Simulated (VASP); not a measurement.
# Al2Zn (P-3m1) in VASP: further runs

The runs below take Al2Zn through single point, with PBEsol.

Program: VASP 6.6.1. These are calculated values, not measurements. Logs are shortened: lines on timing, memory, paths and dates and some standing lists are left out, and cuts for length are marked.

## 1. The cell of the first run

The structure is trigonal, space group P-3m1 (No. 164). The conventional cell has a = 2.844 Å, b = 2.844 Å, c = 7.036 Å, α = 90.00°, β = 90.00°, γ = 120.00°. Within 3.7 Å of Al (site symmetry 3m) lie 3 Zn at 2.84 Å and 9 Al at 2.84 to 2.91 Å. Zn (site symmetry -3m) has 6 Al at 2.84 Å and 6 Zn at 2.84 Å within 3.7 Å.

## 2. Single point, PBEsol (16.42 Å³/atom)

INCAR

```
  PREC = Accurate
  ENCUT = 520
  EDIFF = 1E-7
  ISMEAR = 0
  SIGMA = 0.15
  LREAL = False
  LASPH = True
  NELM = 100
  ALGO = Fast
  ISIF = 2
  LWAVE = False
  LCHARG = True
  GGA = PS
  LELF = True
  LVHAR = True
  NBANDS = 16
```

KPOINTS

```
Automatic mesh
0
Gamma
  18 18 6
```

POSCAR

```
Al2Zn
1.0
    2.8436061356      0.0000000000      0.0000000000
   -1.4218030678      2.4626351518      0.0000000000
    0.0000000000      0.0000000000      7.0356500653
Al Zn
2 1
Direct
    0.3333333333      0.6666666667      0.3290843613
    0.6666666667      0.3333333333      0.6709156387
    0.0000000000      0.0000000000      0.0000000000
```

Potentials or basis: VASP PAW PBE potentials, release 64 (Al, Zn).

On the command line:

```bash
$ cat potpaw_PBE.64/Al/POTCAR potpaw_PBE.64/Zn/POTCAR > POTCAR
$ mpirun -np 1 vasp_std > vasp.out
```

OUTCAR:

```text
PREC = Accurate
   ENCUT = 520
   EDIFF = 1E-7
   ISMEAR = 0
   LREAL = False
   LASPH = True
   NELM = 100
   ISIF = 2
   GGA = PS

 ion  position               nearest neighbor table
   1  0.333  0.667  0.329-   3 2.84   3 2.84   3 2.84   2 2.91   2 2.91   2 2.91
   2  0.667  0.333  0.671-   3 2.84   3 2.84   3 2.84   1 2.91   1 2.91   1 2.91
   3  0.000  0.000  0.000-   1 2.84   2 2.84   2 2.84   1 2.84   2 2.84   1 2.84

  LATTYP: Found a hexagonal cell.
 ALAT       =     2.8436061356
 C/A-ratio  =     2.4741999172

  Lattice vectors:

 A1 = (   2.8436061356,   0.0000000000,   0.0000000000)
 A2 = (  -1.4218030678,   2.4626351518,   0.0000000000)
 A3 = (   0.0000000000,   0.0000000000,   7.0356500653)

Analysis of symmetry for initial positions (statically):
=====================================================================
 Subroutine PRICEL returns:
 Original cell was already a primitive cell.

 Routine SETGRP: Setting up the symmetry group for a
 hexagonal supercell.

 Subroutine GETGRP returns: Found 12 space group operations
 (whereof 12 operations were pure point group operations)
 out of a pool of 24 trial point group operations.

The static configuration has the point symmetry D_3d.

Analysis of symmetry for dynamics (positions and initial velocities):
=====================================================================
 Subroutine PRICEL returns:
 Original cell was already a primitive cell.

 Routine SETGRP: Setting up the symmetry group for a
 hexagonal supercell.

 Subroutine GETGRP returns: Found 12 space group operations
 (whereof 12 operations were pure point group operations)
 out of a pool of 24 trial point group operations.

The dynamic configuration has the point symmetry D_3d.

 Subroutine INISYM returns: Found 12 space group operations
 (whereof 12 operations are pure point group operations),
 and found     1 'primitive' translations

----------------------------------------------------------------------------------------

                                     Primitive cell

  volume of cell :      49.2690

  direct lattice vectors                    reciprocal lattice vectors
     2.843606136  0.000000000  0.000000000     0.351666142  0.203034542  0.000000000
    -1.421803068  2.462635152  0.000000000     0.000000000  0.406069084  0.000000000
     0.000000000  0.000000000  7.035650065     0.000000000  0.000000000  0.142133277

  length of vectors
     2.843606136  2.843606136  7.035650065     0.406069084  0.406069084  0.142133277

[... 86 lines left out ...]
   IBRION =     -1    ionic relax: 0-MD 1-quasi-New 2-CG
   NFREE  =      0    steps in history (QN), initial steepest desc. (CG)
   ISIF   =      2    stress and relaxation
   ISYM   =      2    0-nonsym 1-usesym 2-fastsym
   POTIM  = 0.5000    time-step for ionic-motion
   TEBEG  =    0.0;   TEEND  =   0.0 temperature during run
   PSTRESS=    0.0 pullay stress
   NELECT =      18.0000    total number of electrons
   NUPDOWN=      -1.0000    fix difference up-down
   EMIN   =  10.00;   EMAX   =-10.00  energy-range for DOS
   EFERMI =   0.00;   METHOD = LEGACY
   ISMEAR =     0;   SIGMA  =   0.15  broadening in eV -4-tet -1-fermi 0-gaus
   EFERMI_NEDOS =   21; number of points for ismear=-14 and -15
   IALGO  =     68    algorithm
   IMIX   =      4    mixing-type and parameters
     AMIX     =   0.40;   BMIX     =  1.00
     AMIX_MAG =   1.60;   BMIX_MAG =  1.00
  volume/ion in A,a.u.               =      16.42       110.83
  Fermi-wavevector in a.u.,A,eV,Ry     =   1.170328  2.211600 18.635473  1.369669
  Thomas-Fermi vector in A             =   2.306788
   LORBIT       =      0    0 simple, 1 ext, 2 COOP (PROOUT), +10 PAW based schemes
   GGA     = PS    functional components
   LHFCALC =     F    Hartree Fock is set to
   AEXX    =    0.0000 exact exchange contribution
   IVDW    =     0    specifies the selected vdW correction
   LEPSILON=     F    determine dielectric tensor
   LRPA    =     F    only Hartree local field effects (RPA)
 non-spin polarized calculation
 RMM-DIIS sequential band-by-band and
 Gauss-broadening in eV      SIGMA  =   0.15
  energy-cutoff  :      520.00
  volume of cell :       49.27
 maximum number of plane-waves:      1348
 NGX is ok and might be reduce to    24
   NGX = 11   NGY = 11   NGZ = 27

 number of electron      17.9999989 magnetization

 Free energy of the ion-electron system (eV)
  ---------------------------------------------------
  ext. energy  EPLUGINS =         0.00000000
  ---------------------------------------------------
  free energy    TOTEN  =        -9.69023911 eV

  energy without entropy =       -9.67814339  energy(sigma->0) =       -9.68419125

 E-fermi :   6.2232     XC(G=0): -10.6240

 val. band max:        6.2087886646   @ k =   0.3333   0.0556   0.5000
 cond. band min:       6.2326398614   @ k =   0.0000   0.1667   0.1667
 fundamental gap:      0.0238511969
 Fermi energy:         6.2232062893

 k-point     1 :       0.0000    0.0000    0.0000
  band No.  band energies     occupation
      1      -4.6142      2.00000
      2      -2.0032      2.00000
      3      -1.7307      2.00000
      4      -1.2925      2.00000
      5      -1.2925      2.00000
      6      -0.9994      2.00000
[... 433 lines left out ...]
      3      -1.2571      2.00000
      4      -1.1434      2.00000
      5      -0.8824      2.00000
      6       0.6611      2.00000
[... 8 lines left out ...]
     15      12.6507      0.00000
     16      13.3194      0.00000

 [... further k-points ...]

------------------------ aborting loop because EDIFF is reached ----------------------------------------

  FORCE on cell =-STRESS in cart. coord.  units (eV):
  Direction    XX          YY          ZZ          XY          YZ          ZX
  --------------------------------------------------------------------------------------
  -------------------------------------------------------------------------------------
  Total       -1.1729388     -1.1729388     -1.1069258      0.0000000      0.0000000      0.0000000
  in kB      -38.1427671    -38.1427671    -35.9960921      0.0000000      0.0000000      0.0000000
  external PRESSURE =     -37.4272088 kB  Pullay stress =       0.0000000 kB

 VOLUME and BASIS-vectors are now :
 -----------------------------------------------------------------------------
  energy-cutoff  :      520.00
  volume of cell :       49.27
      direct lattice vectors                 reciprocal lattice vectors
     2.843606136  0.000000000  0.000000000     0.351666142  0.203034542  0.000000000
    -1.421803068  2.462635152  0.000000000     0.000000000  0.406069084  0.000000000
     0.000000000  0.000000000  7.035650065     0.000000000  0.000000000  0.142133277

 POSITION                                       TOTAL-FORCE (eV/Angst)
 -----------------------------------------------------------------------------------
     -0.00000      1.64176      2.31532         0.000000      0.000000     -0.003335
      1.42180      0.82088      4.72033        -0.000000     -0.000000      0.003335
      0.00000      0.00000      0.00000        -0.000000      0.000000      0.000000
 -----------------------------------------------------------------------------------
    total drift:                                0.000000      0.000000      0.000000

  FREE ENERGIE OF THE ION-ELECTRON SYSTEM (eV)
  ---------------------------------------------------
  free  energy   TOTEN  =        -9.6902391096 eV

  energy  without entropy=       -9.6781433901  energy(sigma->0) =       -9.68419125
```

OSZICAR:

```text
N       E                     dE             d eps       ncg     rms          rms(c)
DAV:   1     0.555567324069E+02    0.55557E+02   -0.82890E+03  6464   0.122E+03
DAV:   2    -0.795696986780E+01   -0.63514E+02   -0.60062E+02  7040   0.217E+02
DAV:   3    -0.102628025038E+02   -0.23058E+01   -0.22929E+01  8456   0.407E+01
DAV:   4    -0.102873088358E+02   -0.24506E-01   -0.24503E-01  7640   0.398E+00
DAV:   5    -0.102878806870E+02   -0.57185E-03   -0.57184E-03  8688   0.638E-01    0.381E+00
RMM:   6    -0.977414396779E+01    0.51374E+00   -0.19653E+00  7862   0.142E+01    0.366E+00
RMM:   7    -0.970719421162E+01    0.66950E-01   -0.19846E-01  7829   0.569E+00    0.150E+00
RMM:   8    -0.969166414762E+01    0.15530E-01   -0.97290E-03  8284   0.894E-01    0.386E-01
RMM:   9    -0.969025217912E+01    0.14120E-02   -0.14473E-03  8448   0.294E-01    0.972E-02
RMM:  10    -0.969024929669E+01    0.28824E-05   -0.22118E-04  8402   0.115E-01    0.498E-02
RMM:  11    -0.969024002807E+01    0.92686E-05   -0.63687E-05  8428   0.636E-02    0.117E-02
RMM:  12    -0.969023915237E+01    0.87570E-06   -0.19726E-05  8173   0.373E-02    0.123E-02
RMM:  13    -0.969023964068E+01   -0.48831E-06   -0.64417E-06  9653   0.181E-02    0.118E-02
RMM:  14    -0.969024011476E+01   -0.47408E-06   -0.76229E-07  7293   0.846E-03    0.298E-02
RMM:  15    -0.969023932557E+01    0.78919E-06   -0.62723E-07  5815   0.881E-03    0.564E-03
RMM:  16    -0.969023912066E+01    0.20491E-06   -0.62505E-08  4310   0.206E-03    0.172E-03
RMM:  17    -0.969023910961E+01    0.11048E-07   -0.16553E-08  3946   0.104E-03
   1 F= -.96902391E+01 E0= -.96841912E+01  d E =-.120957E-01
```

stdout:

```text
POSCAR found type information on POSCAR AlZn
 POSCAR found :  2 types and       3 ions
 scaLAPACK will be used
 -----------------------------------------------------------------------------
|                                                                             |
|                                                                             |
|     You enforced a specific xc type in the INCAR file but a different       |
|     I HOPE YOU KNOW WHAT YOU ARE DOING!                                     |
|                                                                             |
 -----------------------------------------------------------------------------

 LDA part: xc-table for (Slater+PW92), standard interpolation
 POSCAR, INCAR and KPOINTS ok, starting setup
 FFT: planning ... GRIDC
 FFT: planning ... GRID_SOFT
 FFT: planning ... GRID
 WAVECAR not read
 entering main loop
WARNING in EDDRMM: call to ZHEGV failed, returncode =   8  4     16
```

Wall time 3 min (1 thread of Intel Xeon Platinum 8488C (Sapphire Rapids), shared host); peak memory 0.29 GiB.

Results:

| Quantity | Value |
| --- | --- |
| Free energy | -9.6902 eV |
| Pressure | -3.7 GPa |
| Largest force | 0.003 eV/Å |
| Band gap on the k mesh | zero (bands 9 and 10 overlap by 3.76 eV) |

Forces on the atoms (eV/Å):
```
Al   0.000  0.000 -0.003
Al   0.000  0.000  0.003
Zn   0.000  0.000  0.000
```

Caveat: the cell stands under tension; the PAW data sets were made with another functional, which shifts forces and pressure a little.

## 3. Single point, PBEsol (16.42 Å³/atom)

INCAR

```
SYSTEM = Al2Zn
PREC = Accurate ; ENCUT = 520
EDIFF = 1E-6 ; ISMEAR = 0
SIGMA = 0.15 ; LREAL = .FALSE.
LASPH = .TRUE. ; NELM = 100
ALGO = Fast ; ISIF = 2
LWAVE = .FALSE. ; LCHARG = .FALSE.
GGA = PS ; NBANDS = 16
```

KPOINTS

```
regular mesh
0
G
  18 18 6
  0 0 0
```

POSCAR

```
Al2Zn
1.0
    2.9609691347      0.0000000000      0.0000000000
   -1.4804845674      2.5642744905      0.0000000000
    0.0000000000      0.0000000000      6.4889638587
Al Zn
2 1
Direct
    0.3333333333      0.6666666667      0.3290843613
    0.6666666667      0.3333333333      0.6709156387
    0.0000000000      0.0000000000      0.0000000000
```

Potentials or basis: VASP PAW PBE potentials, release 64 (Al, Zn).

On the command line:

```bash
$ cat potpaw_PBE.64/Al/POTCAR potpaw_PBE.64/Zn/POTCAR > POTCAR
$ mpirun -np 1 vasp_std > vasp.out
```

It took 2.1 min on 1 thread of Intel Xeon Platinum 8488C (Sapphire Rapids), shared host; peak memory 0.28 GiB.

It converged, with:

```yaml
Free_energy: -9.6624 eV
Pressure: -3.1 GPa
Largest_force: 0.039 eV/Å
Band_gap_on_the_k_mesh: zero (bands 9 and 10 overlap by 5.10 eV)
```

Forces on the atoms (eV/Å):
```
Al   0.000  0.000 -0.039
Al   0.000  0.000  0.039
Zn   0.000  0.000  0.000
```

Stress tensor (GPa, compression positive):
```
-3.90  0.00  0.00
 0.00 -3.90  0.00
 0.00  0.00 -1.48
```

Levels at points of the mesh, in eV from the Fermi level:
```csv
k point,band 6,band 7,band 8,band 9,band 10,band 11,band 12,band 13
"(0.00, 0.00, 0.00)",-7.33,-7.33,-6.78,2.88,3.69,9.86,9.86,9.89
"(0.50, 0.00, 0.00)",-5.17,-4.78,-2.33,-1.61,-1.27,-0.57,4.86,6.31
"(0.00, 0.00, 0.50)",-7.33,-7.33,-3.33,-2.05,9.73,9.93,9.93,10.60
"(0.50, 0.00, 0.50)",-4.57,-4.35,-3.89,-3.57,2.00,2.79,3.03,3.48
```

Caveat: the cell stands under tension; the PAW data sets were made with another functional, which shifts forces and pressure a little.

## 4. Single point, PBEsol (16.42 Å³/atom)

INCAR

```
SYSTEM = Al2Zn
  ALGO = Fast
  EDIFF = 1E-6
  ENCUT = 520
  GGA = PS
  ISIF = 2
  ISMEAR = 0
  LASPH = .True.
  LCHARG = .True.
  LELF = .True.
  LREAL = .False.
  LVHAR = .True.
  LWAVE = .False.
  NBANDS = 16
  NELM = 80
  PREC = Accurate
  SIGMA = 0.15
```

KPOINTS

```
k-points
0
Gamma
  18 18 6
  0 0 0
```

POSCAR

```
Al2Zn
1.0
    2.7309170664      0.0000000000      0.0000000000
   -1.3654585332      2.3650435551      0.0000000000
    0.0000000000      0.0000000000      7.6282706417
Al Zn
2 1
Direct
    0.3333333333      0.6666666667      0.3290843613
    0.6666666667      0.3333333333      0.6709156387
    0.0000000000      0.0000000000      0.0000000000
```

On the command line:

```bash
$ cat potpaw_PBE.64/Al/POTCAR potpaw_PBE.64/Zn/POTCAR > POTCAR
$ mpirun -np 1 vasp_std > vasp.out
```

Run time: 2.5 min. Hardware: 1 thread of Intel Xeon Platinum 8488C (Sapphire Rapids), shared host; peak memory 0.28 GiB.

The run converged. Its results:

* Free energy: -9.5839 eV
* Pressure: -2.0 GPa
* Largest force: 0.034 eV/Å
* Band gap on the k mesh: zero (bands 9 and 10 overlap by 3.07 eV)

Forces in eV/Å, atoms in the order of the input:
```
Al   0.000  0.000  0.034
Al   0.000  0.000 -0.034
Zn   0.000  0.000  0.000
```

Stress tensor (GPa, compression positive):
```
 0.77  0.00  0.00
 0.00  0.77  0.00
 0.00  0.00 -7.60
```

Levels at points of the mesh, in eV from the Fermi level:
```csv
k point,band 7,band 8,band 9,band 10,band 11,band 12
"(0.00, 0.00, 0.00)",-7.11,-7.11,-0.64,-0.22,11.08,11.39
"(0.50, 0.00, 0.00)",-4.10,-2.40,-1.43,-1.26,-0.40,5.03
"(0.00, 0.00, 0.50)",-7.11,-4.91,-4.62,4.74,5.27,13.31
"(0.50, 0.00, 0.50)",-3.71,-3.15,-2.73,1.20,1.62,1.73
```

Caveat: the stress differs along the axes, from -8 to 1 GPa; the PAW data sets were made with another functional, which shifts forces and pressure a little.

(Part 1 of 2 ends here.)

The gap in the log of VASP goes by the Fermi energy; the results here count the filled bands.